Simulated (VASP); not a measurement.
# Si (Fd-3m) in VASP: further runs, part 2 of 3

VASP 6.6.1. Earlier steps stand in the parts before.

**3. G0W0 quasiparticle levels, PBE**

POSCAR reads:

```
Si
1.0
    0.0000000000      2.7218511865      2.7218511865
    2.7218511865      0.0000000000      2.7218511865
    2.7218511865      2.7218511865      0.0000000000
Si
2
Direct
    0.5000000000      0.5000000000      0.5000000000
    0.7500000000      0.7500000000      0.7500000000
```

INCAR.step1 reads:

```
SYSTEM = Si
ALGO     = Normal         ! electronic algorithm
EDIFF    = 1E-8           ! SCF threshold, eV
ENCUT    = 450            ! plane-wave cutoff, eV
GGA      = PE             ! functional
ISMEAR   = 0              ! smearing method
LASPH    = .True.         ! aspherical terms in the spheres
LCHARG   = .False.        ! write CHGCAR
LREAL    = .False.        ! projectors in reciprocal space
LWAVE    = .True.         ! write WAVECAR
NELM     = 100            ! most SCF steps
PREC     = Accurate       ! precision mode
SIGMA    = 0.01           ! smearing width, eV
```

INCAR.step2 reads:

```
SYSTEM = Si
ALGO     = Exact          ! electronic algorithm
EDIFF    = 1E-8           ! SCF threshold, eV
ENCUT    = 450            ! plane-wave cutoff, eV
GGA      = PE             ! functional
ISMEAR   = 0              ! smearing method
ISTART   = 1            
LASPH    = .True.         ! aspherical terms in the spheres
LCHARG   = .False.        ! write CHGCAR
LOPTICS  = .True.         ! frequency-dependent dielectric function
LREAL    = .False.        ! projectors in reciprocal space
LWAVE    = .True.         ! write WAVECAR
NBANDS   = 52             ! bands
NELM     = 1              ! most SCF steps
PREC     = Accurate       ! precision mode
SIGMA    = 0.01           ! smearing width, eV
```

INCAR.step3 reads:

```
SYSTEM = Si
ALGO     = EVGW0          ! electronic algorithm
EDIFF    = 1E-8           ! SCF threshold, eV
ENCUT    = 450            ! plane-wave cutoff, eV
ENCUTGW  = 150            ! cutoff of the response function
GGA      = PE             ! functional
ISMEAR   = 0              ! smearing method
ISTART   = 1            
LASPH    = .True.         ! aspherical terms in the spheres
LCHARG   = .False.        ! write CHGCAR
LREAL    = .False.        ! projectors in reciprocal space
LWAVE    = .False.        ! write WAVECAR
NBANDS   = 52             ! bands
NBANDSGW = 12           
NELMGW   = 1            
NOMEGA   = 36             ! frequency points
PREC     = Accurate       ! precision mode
PRECFOCK = Fast         
SIGMA    = 0.01           ! smearing width, eV
```

KPOINTS reads:

```
k-points
0
Gamma
  3 3 3
  0 0 0
```

Potentials or basis: VASP PAW PBE potentials, release 64 (Si_GW).

Launch:

```bash
> cat potpaw_PBE.64/Si_GW/POTCAR > POTCAR
> cp INCAR.step1 INCAR
> mpirun -np 1 vasp_std > vasp.out
> cp INCAR.step2 INCAR
> mpirun -np 1 vasp_std > vasp.out
> cp INCAR.step3 INCAR
> mpirun -np 1 vasp_std > vasp.out
```

OUTCAR:

```text
SYSTEM = Si
   EDIFF = 1E-8
   ENCUT = 450
   ENCUTGW = 150
   GGA = PE
   ISMEAR = 0
   ISTART = 1
   LASPH = .True.
   LREAL = .False.
   NELMGW = 1
   PREC = Accurate
   PRECFOCK = Fast

 Found      4 irreducible k-points:

 Following reciprocal coordinates:
            Coordinates               Weight
  0.000000  0.000000  0.000000      1.000000
  0.333333  0.000000  0.000000      8.000000
  0.333333  0.333333  0.000000      6.000000
 -0.333333  0.333333  0.000000     12.000000
   k-points           NKPTS =      4   k-points in BZ     NKDIM =     27   number of bands    NBANDS=     52
   number of dos      NEDOS =    301   number of ions     NIONS =      2
   total plane-waves  NPLWV =  21952
   dimension x,y,z NGX =    28 NGY =   28 NGZ =   28
   dimension x,y,z NGXF=    56 NGYF=   56 NGZF=   56
   ions per type =               2
   NGX,Y,Z   is equivalent  to a cutoff of  12.09, 12.09, 12.09 a.u.
   NGXF,Y,Z  is equivalent  to a cutoff of  24.19, 24.19, 24.19 a.u.
 SYSTEM =  Si
   PREC   = accura    normal or accurate (medium, high low for compatibility)
   ISTART =      1    job   : 0-new  1-cont  2-samecut
   ICHARG =      0    charge: 1-file 2-atom 10-const
   ISPIN  =      1    spin polarized calculation?
   LNONCOLLINEAR =      F non collinear calculations
   LSORBIT =      F    spin-orbit coupling
   LASPH  =      T    aspherical Exc in radial PAW
   ENCUT  =  450.0 eV  33.07 Ry    5.75 a.u.   6.66  6.66  6.66*2*pi/ulx,y,z
   NELM   =     60;   NELMIN=  2; NELMDL=  0     # of ELM steps
   EDIFF  = 0.1E-07   stopping-criterion for ELM
   LREAL  =      F    real-space projection
   EDIFFG = 0.1E-06   stopping-criterion for IOM
   NSW    =      0    number of steps for IOM
   IBRION =     -1    ionic relax: 0-MD 1-quasi-New 2-CG
   NFREE  =      0    steps in history (QN), initial steepest desc. (CG)
   ISIF   =      0    stress and relaxation
   ISYM   =      3    0-nonsym 1-usesym 2-fastsym
   POTIM  = 0.5000    time-step for ionic-motion
   TEBEG  =    0.0;   TEEND  =   0.0 temperature during run
   PSTRESS=    0.0 pullay stress
   NELECT =       8.0000    total number of electrons
   NUPDOWN=      -1.0000    fix difference up-down
   EMIN   =  10.00;   EMAX   =-10.00  energy-range for DOS
   EFERMI =   0.00;   METHOD = LEGACY
   ISMEAR =     0;   SIGMA  =   0.01  broadening in eV -4-tet -1-fermi 0-gaus
   EFERMI_NEDOS =   21; number of points for ismear=-14 and -15
   IALGO  =     38    algorithm
   IMIX   =      4    mixing-type and parameters
     AMIX     =   0.40;   BMIX     =  1.00
     AMIX_MAG =   1.60;   BMIX_MAG =  1.00
  volume/ion in A,a.u.               =      20.16       136.08
  Fermi-wavevector in a.u.,A,eV,Ry     =   0.954766  1.804247 12.402783  0.911579
  Thomas-Fermi vector in A             =   2.083543
   LORBIT       =      0    0 simple, 1 ext, 2 COOP (PROOUT), +10 PAW based schemes
   GGA     = PE    functional components
   LHFCALC =     T    Hartree Fock is set to
   PRECFOCK=fast      Normal, Fast or Accurate (Low or Medium for compatibility)
   ENCUT4O =  -1.0   cutoff for four orbital integrals eV
   NKREDX  =     1    reduce k-point grid by
   NKREDY  =     1    reduce k-point grid by
   NKREDZ  =     1    reduce k-point grid by
   AEXX    =    1.0000 exact exchange contribution
   HFSCREEN=    0.0000 screening length (either q_TF or 0.3 A-1)
   HFSCREENC=   0.0000 screening length for correlation (either q_TF or 0.3 A-1)
   ENCUTFOCK=  -1.0 apply spherical cutoff to Coloumb kernel
   IVDW    =     0    specifies the selected vdW correction
   LEPSILON=     F    determine dielectric tensor
   LRPA    =     F    only Hartree local field effects (RPA)
   LRPAFORCE           =     F    calculate RPA forces
   ENCUTGW             = 150.0    cutoff for response function in eV
   ENCUTGWSOFT         = 120.0    soft cutoff for Coulomb kernel in GW response function in eV
   ENCUTLF             =  -1.0    cutoff for local field effects
   NELMGW              =     1    number of iterations in solving QP/BSE equation
   NELMHF              =     1    number of iterations in the inner HF iteration
   NKREDLFX            =     1    NKREDLFY  =   1   NKREDLFZ  =   1
 non-spin polarized calculation
 Gauss-broadening in eV      SIGMA  =   0.01
  energy-cutoff  :      450.00
  volume of cell :       40.33
 maximum number of plane-waves:       893
 NGX is ok and might be reduce to    28
  NGX = 16; NGY = 16; NGZ = 16
   NGX = 13   NGY = 13   NGZ = 13
 maximum number of plane-waves:       172

 QP shifts <psi_nk| G(iteration)W_0 |psi_nk>: iteration 1
 for sc-GW calculations column KS-energies equals QP-energies in previous step
 and V_xc(KS)=  KS-energies - (<T + V_ion + V_H > + <T+V_H+V_ion>^1  + <V_x>^1)

 k-point   1 :       0.0000    0.0000    0.0000
  band No.  KS-energies  QP-energies   sigma(KS)   V_xc(KS)     V^pw_x(r,r')   Z            occupation Imag(sigma)

      1      -6.4325      -6.9396     -11.1101     -10.4342     -17.4248       0.7504       2.0000       1.4305
      2       5.5010       5.2192     -11.7893     -11.4221     -13.4294       0.7673       2.0000       0.1184
      3       5.5010       5.2192     -11.7893     -11.4221     -13.4294       0.7673       2.0000       0.1184
      4       5.5010       5.2192     -11.7893     -11.4221     -13.4294       0.7673       2.0000       0.1184
      5       8.0158       8.3683      -9.6032     -10.0709      -5.3656       0.7537       0.0000      -0.1112
      6       8.0158       8.3683      -9.6032     -10.0709      -5.3656       0.7537       0.0000      -0.1112
      7       8.0158       8.3683      -9.6032     -10.0709      -5.3656       0.7537       0.0000      -0.1112
      8       8.7867       9.2677     -10.3890     -11.0339      -5.5737       0.7459       0.0000      -0.1195
      9      13.1689      13.6322      -9.3747      -9.9879      -4.1513       0.7556       0.0000      -0.2124
     10      13.1689      13.6322      -9.3747      -9.9879      -4.1513       0.7556       0.0000      -0.2124
     11      13.4319      13.2935      -7.7846      -7.6090      -2.4805       0.7887       0.0000      -0.3511
     12      16.6688      16.6951      -8.2141      -8.2483      -2.1676       0.7676       0.0000      -0.6552
[... 36 lines left out ...]
      1      -3.1838      -3.5822     -11.4658     -10.9016     -16.4741       0.7062       2.0000       0.7833
      2      -1.2644      -1.6588     -11.4415     -10.8864     -15.5005       0.7105       2.0000       0.5015
      3       1.0888       0.6453     -10.4440      -9.8453     -12.9795       0.7408       2.0000       0.2423
      4       3.3836       3.0233     -11.2999     -10.8165     -13.4271       0.7452       2.0000       0.1742
      5       7.0350       7.2105      -8.9144      -9.1442      -4.7336       0.7637       0.0000      -0.0786
      6      11.2761      11.5353      -9.3588      -9.7014      -4.5675       0.7563       0.0000      -0.2244
      7      11.9137      12.3312      -9.6820     -10.2516      -4.3400       0.7331       0.0000      -0.2808
      8      12.5261      12.9276      -9.9609     -10.5050      -4.6738       0.7381       0.0000      -0.2692
      9      12.8638      13.2416      -9.7462     -10.2605      -4.1378       0.7346       0.0000      -0.3178
     10      13.1278      13.4707      -9.2953      -9.7484      -4.1666       0.7566       0.0000      -0.2804
     11      19.8065      19.9433      -8.4779      -8.6604      -2.3238       0.7494       0.0000      -0.7997
     12      20.3688      20.3939      -8.1406      -8.1740      -2.0224       0.7543       0.0000      -0.8471
```

OUTCAR.step1:

```text
SYSTEM = Si
   EDIFF = 1E-8
   ENCUT = 450
   GGA = PE
   ISMEAR = 0
   LASPH = .True.
   LREAL = .False.
[... 151 lines left out ...]
      2.72185      2.72185      2.72185        -0.000000     -0.000000     -0.000000
      4.08278      4.08278      4.08278         0.000000      0.000000      0.000000
 -----------------------------------------------------------------------------------
    total drift:                                0.000000      0.000000     -0.000000

  FREE ENERGIE OF THE ION-ELECTRON SYSTEM (eV)
  ---------------------------------------------------
  free  energy   TOTEN  =       -10.2274592544 eV

  energy  without entropy=      -10.2274592544  energy(sigma->0) =      -10.22745925
```

OUTCAR.step2:

```text
SYSTEM = Si
   EDIFF = 1E-8
   ENCUT = 450
   GGA = PE
[... 519 lines left out ...]
  --------------------------------------------------------------------------------------------------------------
     0.00000    34.25252    34.25252    34.25252    -0.00000    -0.00000     0.00000
     0.82408    36.83555    36.83555    36.83555    -0.00000    -0.00000     0.00000
     1.64816    48.50397    48.50397    48.50397    -0.00000    -0.00000     0.00000
     2.47224   106.24401   106.24401   106.24401    -0.00000    -0.00000     0.00000
     3.29632   -23.32470   -23.32470   -23.32470    -0.00000    -0.00000     0.00000
     4.12040    -7.77883    -7.77883    -7.77883     0.00000     0.00000    -0.00000
[... 92 lines left out ...]
    80.75993     0.93646     0.93646     0.93646     0.00000     0.00000    -0.00000
    81.58402     0.93777     0.93777     0.93777     0.00000     0.00000    -0.00000
```

Wall time 13 s (1 thread of Intel Xeon 6975P-C (Granite Rapids), shared host); peak memory 0.24 GiB.

These settings aren't checked as converged: the numbers below hold their error.

What came out:

```
Band gap on the k mesh, mean-field level : 0.70 eV, indirect (least direct gap 2.51 eV)
Quasiparticle gap                        : 1.13 eV
Least direct quasiparticle gap           : 3.15 eV
```

Caveat: the k mesh is coarse (spacing up to 0.67 Å⁻¹), so the values aren't converged; bands, screening cutoff and mesh are small and nothing is extrapolated, so the quasiparticle values aren't converged; an odd mesh through Γ misses points on the zone boundary, where band edges often lie.

(Part 2 of 3 ends here.)
